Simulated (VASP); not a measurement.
# SrMg (P4/mmm) in VASP: a series of runs

Runs on SrMg. Level: r2SCAN. Tasks: single point.

Everything below comes from runs of VASP 6.6.1. Logs are shortened: lines on timing, memory, paths and dates and some standing lists are left out, and cuts for length are marked.

## 1. The cell of the first run

It takes space group P4/mmm (No. 123, tetragonal). Conventional cell: a = 3.900 Å, b = 3.900 Å, c = 4.192 Å, α = 90.00°, β = 90.00°, γ = 90.00°. Sr (site symmetry 4/mmm) has 8 Mg at 3.46 Å and 6 Sr at 3.90 to 4.19 Å within 4.6 Å. Mg (site symmetry 4/mmm) has 8 Sr at 3.46 Å and 6 Mg at 3.90 to 4.19 Å within 4.6 Å.

## 2. Single point, r2SCAN (strain +0.0750 x Voigt [0, 1, 0, 0, 0, 0])

File POSCAR:

```
SrMg
1.0
    3.9000000000      0.0000000000      0.0000000000
    0.0000000000      4.1925000000      0.0000000000
    0.0000000000      0.0000000000      3.9000000000
Sr Mg
1 1
Direct
    0.5000000000      0.5000000000      0.5000000000
    0.0000000000      0.0000000000      0.0000000000
```

File INCAR.step1:

```
PREC     = Accurate       # precision mode
ENCUT    = 520            # plane-wave cutoff, eV
ISMEAR   = 0              # smearing method
SIGMA    = 0.15           # smearing width, eV
LREAL    = F              # projectors in reciprocal space
LASPH    = T              # aspherical terms in the spheres
NELM     = 80             # most SCF steps
NBANDS   = 13             # bands
GGA      = PE             # functional
ALGO     = Normal         # electronic algorithm
EDIFF    = 1E-4           # SCF threshold, eV
LWAVE    = T              # write WAVECAR
LCHARG   = F              # write CHGCAR
```

File INCAR.step2:

```
PREC     = Accurate       # precision mode
ENCUT    = 520            # plane-wave cutoff, eV
EDIFF    = 1E-6           # SCF threshold, eV
ISMEAR   = 0              # smearing method
SIGMA    = 0.15           # smearing width, eV
LREAL    = F              # projectors in reciprocal space
LASPH    = T              # aspherical terms in the spheres
NELM     = 80             # most SCF steps
ALGO     = Normal         # electronic algorithm
ISIF     = 2              # what is computed and relaxed
LWAVE    = F              # write WAVECAR
LCHARG   = F              # write CHGCAR
METAGGA  = R2SCAN         # meta-GGA
LMIXTAU  = T            
NBANDS   = 13             # bands
ISTART   = 1
```

File KPOINTS:

```
regular mesh
0
Gamma
  12 12 12
```

Potentials or basis: VASP PAW PBE potentials, release 64 (Sr_sv, Mg).

Run with:

```console
$ cat potpaw_PBE.64/Sr_sv/POTCAR potpaw_PBE.64/Mg/POTCAR > POTCAR
$ cp INCAR.step1 INCAR
$ mpirun -np 1 vasp_std > vasp.out
$ cp INCAR.step2 INCAR
$ mpirun -np 1 vasp_std > vasp.out
```

OUTCAR:

```text
PREC = Accurate
   ENCUT = 520
   EDIFF = 1E-6
   ISMEAR = 0
   LREAL = F
   LASPH = T
   NELM = 80
   ISIF = 2
   METAGGA = R2SCAN
   ISTART = 1

 ion  position               nearest neighbor table
   1  0.500  0.500  0.500-   2 3.46   2 3.46   2 3.46   2 3.46   2 3.46   2 3.46   2 3.46   2 3.46

   2  0.000  0.000  0.000-   1 3.46   1 3.46   1 3.46   1 3.46   1 3.46   1 3.46   1 3.46   1 3.46

  LATTYP: Found a simple tetragonal cell.
 ALAT       =     3.9000000000
 C/A-ratio  =     1.0750000000

  Lattice vectors:

 A1 = (  -3.9000000000,   0.0000000000,   0.0000000000)
 A2 = (   0.0000000000,   0.0000000000,   3.9000000000)
 A3 = (   0.0000000000,   4.1925000000,   0.0000000000)

Analysis of symmetry for initial positions (statically):
=====================================================================
 Subroutine PRICEL returns:
 Original cell was already a primitive cell.

 Routine SETGRP: Setting up the symmetry group for a
 simple tetragonal supercell.

 Subroutine GETGRP returns: Found 16 space group operations
 (whereof 16 operations were pure point group operations)
 out of a pool of 16 trial point group operations.

The static configuration has the point symmetry D_4h.

Analysis of symmetry for dynamics (positions and initial velocities):
=====================================================================
 Subroutine PRICEL returns:
 Original cell was already a primitive cell.

 Routine SETGRP: Setting up the symmetry group for a
 simple tetragonal supercell.

 Subroutine GETGRP returns: Found 16 space group operations
 (whereof 16 operations were pure point group operations)
 out of a pool of 16 trial point group operations.

The dynamic configuration has the point symmetry D_4h.

 Subroutine INISYM returns: Found 16 space group operations
 (whereof 16 operations are pure point group operations),
 and found     1 'primitive' translations

----------------------------------------------------------------------------------------

                                     Primitive cell

  volume of cell :      63.7679

  direct lattice vectors                    reciprocal lattice vectors
     3.900000000  0.000000000  0.000000000     0.256410256  0.000000000  0.000000000
     0.000000000  4.192500000  0.000000000     0.000000000  0.238521169  0.000000000
     0.000000000  0.000000000  3.900000000     0.000000000  0.000000000  0.256410256

  length of vectors
     3.900000000  4.192500000  3.900000000     0.256410256  0.238521169  0.256410256

  position of ions in fractional coordinates (direct lattice)
     0.500000000  0.500000000  0.500000000
     0.000000000  0.000000000  0.000000000

  ion indices of the primitive-cell ions
   primitive index   ion index
                 1           1
                 2           2

----------------------------------------------------------------------------------------

 KPOINTS: regular mesh

Automatic generation of k-mesh.
 Grid dimensions read from file:
 generate k-points for:   12   12   12

 Generating k-lattice:

  Cartesian coordinates                     Fractional coordinates (reciprocal lattice)
     0.021367521  0.000000000  0.000000000     0.083333333  0.000000000  0.000000000
     0.000000000  0.019876764  0.000000000     0.000000000  0.083333333  0.000000000
     0.000000000  0.000000000  0.021367521     0.000000000  0.000000000  0.083333333

  Length of vectors
     0.021367521  0.019876764  0.021367521

  Shift w.r.t. Gamma in fractional coordinates (k-lattice)
     0.000000000  0.000000000  0.000000000

 Subroutine IBZKPT returns following result:
 ===========================================

 Found    196 irreducible k-points:

 Following reciprocal coordinates:
            Coordinates               Weight
  0.000000  0.000000  0.000000      1.000000
  0.083333  0.000000  0.000000      4.000000
  0.166667  0.000000  0.000000      4.000000
  0.250000  0.000000  0.000000      4.000000
  0.333333  0.000000  0.000000      4.000000
  0.416667  0.000000  0.000000      4.000000
[... 16 lines left out ...]
  0.083333  0.250000  0.000000      8.000000
  0.166667  0.250000  0.000000      8.000000
 [... further k-points ...]
   k-points           NKPTS =    196   k-points in BZ     NKDIM =    196   number of bands    NBANDS=     13
   number of dos      NEDOS =    301   number of ions     NIONS =      2
   total plane-waves  NPLWV =  28800
   dimension x,y,z NGX =    30 NGY =   32 NGZ =   30
   dimension x,y,z NGXF=    60 NGYF=   64 NGZF=   60
   ions per type =               1   1
   NGX,Y,Z   is equivalent  to a cutoff of  12.79, 12.69, 12.79 a.u.
   NGXF,Y,Z  is equivalent  to a cutoff of  25.58, 25.38, 25.58 a.u.
 SYSTEM =  unknown system
   PREC   = accura    normal or accurate (medium, high low for compatibility)
   ISTART =      1    job   : 0-new  1-cont  2-samecut
   ICHARG =      0    charge: 1-file 2-atom 10-const
   ISPIN  =      1    spin polarized calculation?
   LNONCOLLINEAR =      F non collinear calculations
   LSORBIT =      F    spin-orbit coupling
   LASPH  =      T    aspherical Exc in radial PAW
   ENCUT  =  520.0 eV  38.22 Ry    6.18 a.u.   7.25  7.80  7.25*2*pi/ulx,y,z
   NELM   =     80;   NELMIN=  2; NELMDL=  0     # of ELM steps
   EDIFF  = 0.1E-05   stopping-criterion for ELM
   LREAL  =      F    real-space projection
   EDIFFG = 0.1E-04   stopping-criterion for IOM
   NSW    =      0    number of steps for IOM
   IBRION =     -1    ionic relax: 0-MD 1-quasi-New 2-CG
   NFREE  =      0    steps in history (QN), initial steepest desc. (CG)
   ISIF   =      2    stress and relaxation
   ISYM   =      2    0-nonsym 1-usesym 2-fastsym
   POTIM  = 0.5000    time-step for ionic-motion
   TEBEG  =    0.0;   TEEND  =   0.0 temperature during run
   PSTRESS=    0.0 pullay stress
   NELECT =      12.0000    total number of electrons
   NUPDOWN=      -1.0000    fix difference up-down
   EMIN   =  10.00;   EMAX   =-10.00  energy-range for DOS
   EFERMI =   0.00;   METHOD = LEGACY
   ISMEAR =     0;   SIGMA  =   0.15  broadening in eV -4-tet -1-fermi 0-gaus
   EFERMI_NEDOS =   21; number of points for ismear=-14 and -15
   IALGO  =     38    algorithm
   IMIX   =      4    mixing-type and parameters
     AMIX     =   0.40;   BMIX     =  1.00
     AMIX_MAG =   1.60;   BMIX_MAG =  1.00
  volume/ion in A,a.u.               =      31.88       215.16
  Fermi-wavevector in a.u.,A,eV,Ry     =   0.938140  1.772828 11.974587  0.880107
  Thomas-Fermi vector in A             =   2.065322
   LORBIT       =      0    0 simple, 1 ext, 2 COOP (PROOUT), +10 PAW based schemes
   METAGGA = R2SCAN    functional components
   LHFCALC =     F    Hartree Fock is set to
   AEXX    =    0.0000 exact exchange contribution
   IVDW    =     0    specifies the selected vdW correction
   LEPSILON=     F    determine dielectric tensor
   LRPA    =     F    only Hartree local field effects (RPA)
 non-spin polarized calculation
 Gauss-broadening in eV      SIGMA  =   0.15
  energy-cutoff  :      520.00
  volume of cell :       63.77
 maximum number of plane-waves:      1737
 NGX is ok and might be reduce to    30
   NGX = 15   NGY = 15   NGZ = 15

 number of electron      12.0000000 magnetization

 Free energy of the ion-electron system (eV)
  ---------------------------------------------------
  ext. energy  EPLUGINS =         0.00000000
  ---------------------------------------------------
  free energy    TOTEN  =       -19.23669385 eV

  energy without entropy =      -19.22013881  energy(sigma->0) =      -19.22841633

 E-fermi :   2.4377     XC(G=0):  -8.8760

 val. band max:        2.4372910345   @ k =   0.5000   0.5000   0.0833
 cond. band min:       2.4448786169   @ k =   0.5000   0.2500   0.3333
 fundamental gap:      0.0075875825
 Fermi energy:         2.4377152119

 k-point     1 :       0.0000    0.0000    0.0000
  band No.  band energies     occupation
      1     -34.6214      2.00000
      2     -15.9806      2.00000
      3     -15.9436      2.00000
      4     -15.9436      2.00000
      5      -2.8965      2.00000
      6       3.2275      0.00000
      7       3.5074      0.00000
      8       6.0365      0.00000
      9       7.3250      0.00000
     10       7.3250      0.00000
     11       7.6911      0.00000
     12       7.6911      0.00000
     13       8.1588      0.00000

 k-point     2 :       0.0833    0.0000    0.0000
  band No.  band energies     occupation
      1     -34.6203      2.00000
      2     -15.9786      2.00000
      3     -15.9635      2.00000
      4     -15.9418      2.00000
      5      -2.8070      2.00000
      6       3.2542      0.00000
      7       3.4723      0.00000
      8       5.8478      0.00000
      9       7.0094      0.00000
     10       7.1370      0.00000
     11       7.7202      0.00000
     12       7.8756      0.00000
     13       8.4748      0.00000

 k-point     3 :       0.1667    0.0000    0.0000
  band No.  band energies     occupation
      1     -34.6171      2.00000
      2     -16.0174      2.00000
      3     -15.9730      2.00000
      4     -15.9368      2.00000
      5      -2.5440      2.00000
      6       3.0780      0.00000
      7       3.5300      0.00000
      8       5.4518      0.00000
      9       6.5021      0.00000
     10       6.9419      0.00000
     11       7.8020      0.00000
     12       8.2763      0.00000
     13       9.0036      0.00000

 k-point     4 :       0.2500    0.0000    0.0000
  band No.  band energies     occupation
      1     -34.6128      2.00000
      2     -16.0897      2.00000
      3     -15.9654      2.00000
      4     -15.9300      2.00000
      5      -2.1217      2.00000
      6       2.4897      0.62405
      7       3.7782      0.00000
      8       5.0419      0.00000
      9       6.0355      0.00000
     10       7.1650      0.00000
     11       7.9204      0.00000
     12       8.7394      0.00000
     13       9.5594      0.00000

 k-point     5 :       0.3333    0.0000    0.0000
  band No.  band energies     occupation
      1     -34.6085      2.00000
      2     -16.1607      2.00000
      3     -15.9578      2.00000
      4     -15.9232      2.00000
      5      -1.5593      2.00000
      6       1.6740      2.00000
      7       4.0972      0.00000
      8       4.7075      0.00000
      9       5.6715      0.00000
     10       7.7835      0.00000
     11       8.0476      0.00000
     12       8.8638      0.00000
     13       9.2045      0.00000
[... 257 lines left out ...]
 k-point    22 :       0.0000    0.2500    0.0000
  band No.  band energies     occupation
      1     -34.6178      2.00000
      2     -16.0621      2.00000
      3     -15.9370      2.00000
      4     -15.9370      2.00000
      5      -2.2187      2.00000
      6       1.9678      1.99999
      7       3.8677      0.00000
      8       5.9416      0.00000
      9       5.9416      0.00000
     10       6.6486      0.00000
     11       8.2949      0.00000
     12       9.4450      0.00000
     13       9.4450      0.00000

 k-point    23 :       0.0833    0.2500    0.0000
  band No.  band energies     occupation
      1     -34.6167      2.00000
      2     -16.0595      2.00000
      3     -15.9564      2.00000
      4     -15.9352      2.00000
      5      -2.1380      2.00000
      6       2.0256      1.99990
      7       3.8112      0.00000
      8       5.5184      0.00000
      9       5.9710      0.00000
     10       6.9818      0.00000
     11       7.9127      0.00000
     12       9.1511      0.00000
     13       9.7606      0.00000

 k-point    24 :       0.1667    0.2500    0.0000
  band No.  band energies     occupation
      1     -34.6136      2.00000
      2     -16.0527      2.00000
      3     -16.0086      2.00000
      4     -15.9303      2.00000
      5      -1.9023      2.00000
      6       2.1892      1.98088
      7       3.4976      0.00000
      8       5.0788      0.00000
      9       6.0393      0.00000
     10       7.3434      0.00000
     11       7.3875      0.00000
     12       8.6250      0.00000
     13      10.3351      0.00000

 [... further k-points ...]
[... 5 lines left out ...]
  --------------------------------------------------------------------------------------
  -------------------------------------------------------------------------------------
  Total        1.6476906      1.3857949      1.6476906      0.0000000     -0.0000000      0.0000000
  in kB       41.3984384     34.8182758     41.3984384      0.0000000     -0.0000000      0.0000000
  external PRESSURE =      39.2050509 kB  Pullay stress =       0.0000000 kB

 VOLUME and BASIS-vectors are now :
 -----------------------------------------------------------------------------
  energy-cutoff  :      520.00
  volume of cell :       63.77
      direct lattice vectors                 reciprocal lattice vectors
     3.900000000  0.000000000  0.000000000     0.256410256  0.000000000  0.000000000
     0.000000000  4.192500000  0.000000000     0.000000000  0.238521169  0.000000000
     0.000000000  0.000000000  3.900000000     0.000000000  0.000000000  0.256410256

 POSITION                                       TOTAL-FORCE (eV/Angst)
 -----------------------------------------------------------------------------------
      1.95000      2.09625      1.95000         0.000000      0.000000      0.000000
      0.00000      0.00000      0.00000         0.000000      0.000000      0.000000
 -----------------------------------------------------------------------------------
    total drift:                                0.000000      0.000000      0.000000

  FREE ENERGIE OF THE ION-ELECTRON SYSTEM (eV)
  ---------------------------------------------------
  free  energy   TOTEN  =       -19.2366938520 eV

  energy  without entropy=      -19.2201388126  energy(sigma->0) =      -19.22841633
```

It took 3.7 min on 1 thread of Intel Xeon 6975P-C (Granite Rapids), shared host; peak memory 0.32 GiB.

What came out:

```yaml
Free_energy: -19.2367 eV
Pressure: 3.9 GPa
Band_gap_on_the_k_mesh: zero (bands 6 and 7 overlap by 1.55 eV)
```

Caveat: the cell differs from its parent crystal (strain +0.0750 x Voigt [0, 1, 0, 0, 0, 0]); the cell stands under pressure; the PAW data sets were made with another functional, which shifts forces and pressure a little.

## 3. Single point, r2SCAN (strain +0.1125 x Voigt [0, 1, 0, 0, 0, 0])

Changes to POSCAR since step 2:

```diff
@@ -3,3 +3,3 @@
     3.9000000000      0.0000000000      0.0000000000
-    0.0000000000      4.1925000000      0.0000000000
+    0.0000000000      4.3387500000      0.0000000000
     0.0000000000      0.0000000000      3.9000000000
```

File INCAR.step1:

```
SYSTEM = SrMg
PREC = Accurate
ENCUT = 520
ISMEAR = 0
SIGMA = 0.15
LREAL = .False.
LASPH = .True.
NELM = 80
NBANDS = 13
GGA = PE
ALGO = Normal
EDIFF = 1E-4
LWAVE = .True.
LCHARG = .False.
```

File INCAR.step2:

```
SYSTEM = SrMg
PREC = Accurate
ENCUT = 520
EDIFF = 1E-6
ISMEAR = 0
SIGMA = 0.15
LREAL = .False.
LASPH = .True.
NELM = 80
ALGO = Normal
ISIF = 2
LWAVE = .False.
LCHARG = .True.
METAGGA = R2SCAN
LMIXTAU = .True.
LELF = .True.
LVHAR = .True.
NBANDS = 13
ISTART = 1
```

File KPOINTS:

```
regular mesh
0
Gamma
  12 12 12
  0 0 0
```

Potentials or basis: VASP PAW PBE potentials, release 64 (Sr_sv, Mg).

Run with:

```console
$ cat potpaw_PBE.64/Sr_sv/POTCAR potpaw_PBE.64/Mg/POTCAR > POTCAR
$ cp INCAR.step1 INCAR
$ mpirun -np 1 vasp_std > vasp.out
$ cp INCAR.step2 INCAR
$ mpirun -np 1 vasp_std > vasp.out
```

Run time: 3.2 min. Hardware: 1 thread of Intel Xeon 6975P-C (Granite Rapids), shared host; peak memory 0.32 GiB.

It converged, with:

- Free energy: -19.2754 eV
- Pressure: 2.8 GPa
- Band gap on the k mesh: zero (bands 6 and 7 overlap by 1.48 eV)

Stress tensor (GPa, compression positive):
```
3.18 0.00 0.00
0.00 2.10 0.00
0.00 0.00 3.18
```

Levels at points of the mesh, in eV from the Fermi level:
```csv
k point,band 3,band 4,band 5,band 6,band 7,band 8,band 9,band 10
"(0.00, 0.00, 0.00)",-18.45,-18.45,-5.25,0.74,1.15,3.12,4.96,4.96
"(0.50, 0.00, 0.00)",-18.47,-18.43,-2.62,-2.28,1.70,2.09,3.04,5.21
"(0.00, 0.50, 0.00)",-18.44,-18.44,-3.22,-2.58,1.89,3.03,3.03,5.51
"(0.50, 0.50, 0.00)",-18.58,-18.42,-2.41,-0.27,0.04,0.55,3.68,4.07
"(0.50, 0.00, 0.50)",-18.69,-18.44,-2.04,0.26,0.26,0.87,2.91,2.91
"(0.50, 0.50, 0.50)",-18.67,-18.54,-0.77,-0.61,-0.61,1.19,3.50,3.86
```

Caveat: the cell differs from its parent crystal (strain +0.1125 x Voigt [0, 1, 0, 0, 0, 0]); the PAW data sets were made with another functional, which shifts forces and pressure a little.

[end of part 1 of 2]

The gap in the log of VASP goes by the Fermi energy; the results here count the filled bands.